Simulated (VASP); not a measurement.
# Sn2Pt (Fm-3m) in VASP: a series of runs, part 2 of 2

VASP 6.6.1. The steps go on from the part before.

## Step 3: Single point, LDA

This run uses another cell than the first one, of 21.94 Å³/atom.

The input, INCAR:

```
PREC     = Accurate       # precision mode
ENCUT    = 500            # plane-wave cutoff, eV
EDIFF    = 1E-6           # SCF threshold, eV
ISMEAR   = -1             # smearing method
SIGMA    = 0.1            # smearing width, eV
LREAL    = F              # projectors in reciprocal space
LASPH    = T              # aspherical terms in the spheres
NELM     = 120            # most SCF steps
ALGO     = Normal         # electronic algorithm
ISIF     = 2              # what is computed and relaxed
LWAVE    = F              # write WAVECAR
LCHARG   = F              # write CHGCAR
NBANDS   = 26             # bands
GGA_COMPAT= F
```

The input, KPOINTS:

```
regular mesh
0
Gamma
  7 7 7
```

The input, POSCAR:

```
Sn2Pt
1.0
    4.5319309313      0.0000000000      0.0000000000
    2.2659654656      3.9247673147      0.0000000000
    2.2659654656      1.3082557716      3.7003061104
Sn Pt
2 1
Direct
    0.2500000000      0.2500000000      0.2500000000
    0.7500000000      0.7500000000      0.7500000000
    0.0000000000      0.0000000000      0.0000000000
```

Potentials or basis: VASP PAW LDA potentials, release 64 (Sn_d, Pt).

Launch:

```sh
$ cat potpaw_LDA.64/Sn_d/POTCAR potpaw_LDA.64/Pt/POTCAR > POTCAR
$ mpirun -np 1 vasp_std > vasp.out
```

OUTCAR:

```text
PREC = Accurate
   ENCUT = 500
   EDIFF = 1E-6
   ISMEAR = -1
   LREAL = F
   LASPH = T
   NELM = 120
   ISIF = 2

 ion  position               nearest neighbor table
   1  0.250  0.250  0.250-   3 2.78   3 2.78   3 2.78   3 2.78   2 3.20   2 3.20   2 3.20   2 3.20
                             2 3.20   2 3.20
   2  0.750  0.750  0.750-   3 2.78   3 2.78   3 2.78   3 2.78   1 3.20   1 3.20   1 3.20   1 3.20
                             1 3.20   1 3.20
   3  0.000  0.000  0.000-   1 2.78   2 2.78   2 2.78   1 2.78   1 2.78   2 2.78   2 2.78   1 2.78

  LATTYP: Found a face centered cubic cell.
 ALAT       =     6.4091181867

  Lattice vectors:

 A1 = (   4.5319309313,   0.0000000000,   0.0000000000)
 A2 = (   2.2659654656,   3.9247673147,   0.0000000000)
 A3 = (   2.2659654656,   1.3082557716,   3.7003061104)

Analysis of symmetry for initial positions (statically):
=====================================================================
 Subroutine PRICEL returns:
 Original cell was already a primitive cell.

 Routine SETGRP: Setting up the symmetry group for a
 face centered cubic supercell.

 Subroutine GETGRP returns: Found 48 space group operations
 (whereof 48 operations were pure point group operations)
 out of a pool of 48 trial point group operations.

The static configuration has the point symmetry O_h .

Analysis of symmetry for dynamics (positions and initial velocities):
=====================================================================
 Subroutine PRICEL returns:
 Original cell was already a primitive cell.

 Routine SETGRP: Setting up the symmetry group for a
 face centered cubic supercell.

 Subroutine GETGRP returns: Found 48 space group operations
 (whereof 48 operations were pure point group operations)
 out of a pool of 48 trial point group operations.

The dynamic configuration has the point symmetry O_h .
[... 110 lines left out ...]
   EFERMI =   0.00;   METHOD = LEGACY
   ISMEAR =    -1;   SIGMA  =   0.10  broadening in eV -4-tet -1-fermi 0-gaus
   EFERMI_NEDOS =   21; number of points for ismear=-14 and -15
   IALGO  =     38    algorithm
   IMIX   =      4    mixing-type and parameters
     AMIX     =   0.40;   BMIX     =  1.00
     AMIX_MAG =   1.60;   BMIX_MAG =  1.00
  volume/ion in A,a.u.               =      21.94       148.05
  Fermi-wavevector in a.u.,A,eV,Ry     =   1.363194  2.576064 25.283687  1.858299
  Thomas-Fermi vector in A             =   2.489618
   LORBIT       =      0    0 simple, 1 ext, 2 COOP (PROOUT), +10 PAW based schemes
   GGA     = CA    functional components
   LHFCALC =     F    Hartree Fock is set to
   AEXX    =    0.0000 exact exchange contribution
   IVDW    =     0    specifies the selected vdW correction
   LEPSILON=     F    determine dielectric tensor
   LRPA    =     F    only Hartree local field effects (RPA)
 non-spin polarized calculation
  energy-cutoff  :      500.00
  volume of cell :       65.82
 maximum number of plane-waves:      1690
 NGX is ok and might be reduce to    36
   NGX = 17   NGY = 17   NGZ = 17

 number of electron      38.0000011 magnetization

 Free energy of the ion-electron system (eV)
  ---------------------------------------------------
  ext. energy  EPLUGINS =         0.00000000
  ---------------------------------------------------
  free energy    TOTEN  =       -17.89282434 eV

  energy without entropy =      -17.85352013  energy(sigma->0) =      -17.87317224

 E-fermi :   9.5330     XC(G=0): -11.4078

 val. band max:        9.4859961134   @ k =  -0.2857   0.1429  -0.0000
 cond. band min:       9.5951101911   @ k =   0.1429   0.0000   0.0000
 fundamental gap:      0.1091140777
 Fermi energy:         9.5330049209

 k-point     1 :       0.0000    0.0000    0.0000
  band No.  band energies     occupation
      1     -12.3703      2.00000
      2     -12.3703      2.00000
      3     -12.2643      2.00000
      4     -12.2643      2.00000
      5     -12.2643      2.00000
      6     -12.1136      2.00000
[... 569 lines left out ...]
     25      17.1700      0.00000
     26      19.1798      0.00000

------------------------ aborting loop because EDIFF is reached ----------------------------------------

  FORCE on cell =-STRESS in cart. coord.  units (eV):
  Direction    XX          YY          ZZ          XY          YZ          ZX
  --------------------------------------------------------------------------------------
  -------------------------------------------------------------------------------------
  Total        0.0826034      0.0826034      0.0826034     -0.0000000      0.0000000     -0.0000000
  in kB        2.0108218      2.0108218      2.0108218     -0.0000000      0.0000000     -0.0000000
  external PRESSURE =       2.0108218 kB  Pullay stress =       0.0000000 kB

 VOLUME and BASIS-vectors are now :
 -----------------------------------------------------------------------------
  energy-cutoff  :      500.00
  volume of cell :       65.82
      direct lattice vectors                 reciprocal lattice vectors
     4.531930931  0.000000000  0.000000000     0.220656496 -0.127396087 -0.090082637
     2.265965466  3.924767315  0.000000000     0.000000000  0.254792175 -0.090082637
     2.265965466  1.308255772  3.700306110     0.000000000  0.000000000  0.270247912

 POSITION                                       TOTAL-FORCE (eV/Angst)
 -----------------------------------------------------------------------------------
      2.26597      1.30826      0.92508         0.000000     -0.000000      0.000000
      6.79790      3.92477      2.77523         0.000000      0.000000     -0.000000
      0.00000      0.00000      0.00000        -0.000000     -0.000000      0.000000
 -----------------------------------------------------------------------------------
    total drift:                                0.000000      0.000000      0.000000

  FREE ENERGIE OF THE ION-ELECTRON SYSTEM (eV)
  ---------------------------------------------------
  free  energy   TOTEN  =       -17.8928243435 eV

  energy  without entropy=      -17.8535201307  energy(sigma->0) =      -17.87317224
```

OSZICAR:

```text
N       E                     dE             d eps       ncg     rms          rms(c)
DAV:   1     0.340274925729E+03    0.34027E+03   -0.18822E+04  1104   0.218E+03
DAV:   2     0.207013724923E+02   -0.31957E+03   -0.30992E+03  1048   0.513E+02
DAV:   3    -0.171048165858E+02   -0.37806E+02   -0.37204E+02  1200   0.156E+02
DAV:   4    -0.183522357163E+02   -0.12474E+01   -0.12435E+01  1196   0.302E+01
DAV:   5    -0.183905569520E+02   -0.38321E-01   -0.38316E-01  1432   0.527E+00    0.834E+00
DAV:   6    -0.180296753861E+02    0.36088E+00   -0.13421E+00  1096   0.743E+00    0.382E+00
DAV:   7    -0.179287578617E+02    0.10092E+00   -0.18091E-01  1334   0.401E+00    0.238E+00
DAV:   8    -0.178934480516E+02    0.35310E-01   -0.66201E-02  1216   0.180E+00    0.266E-01
DAV:   9    -0.178928465155E+02    0.60154E-03   -0.46705E-03  1332   0.768E-01    0.166E-01
DAV:  10    -0.178928250502E+02    0.21465E-04   -0.67599E-04  1244   0.252E-01    0.307E-02
DAV:  11    -0.178928243842E+02    0.66604E-06   -0.41278E-05  1144   0.631E-02    0.841E-03
DAV:  12    -0.178928243435E+02    0.40640E-07   -0.60844E-06  1038   0.271E-02
   1 F= -.17892824E+02 E0= -.17873172E+02  d E =-.393042E-01
```

It used 24 s of CPU time on 1 thread of Intel(R) Xeon(R) Platinum 8488C (Sapphire Rapids), with other jobs on the host.

Results:

```
Free energy            : -17.8928 eV
Pressure               : 0.2 GPa
Band gap on the k mesh : zero (bands 19 and 20 overlap by 3.49 eV)
```

Levels at points of the mesh, in eV from the Fermi level:
```csv
k point,band 17,band 18,band 19,band 20,band 21,band 22
"(0.00, 0.00, 0.00)",-3.03,2.38,2.38,2.38,2.70,2.70
```

Caveat: spin-orbit coupling is left out, which moves the levels of the heavy elements.
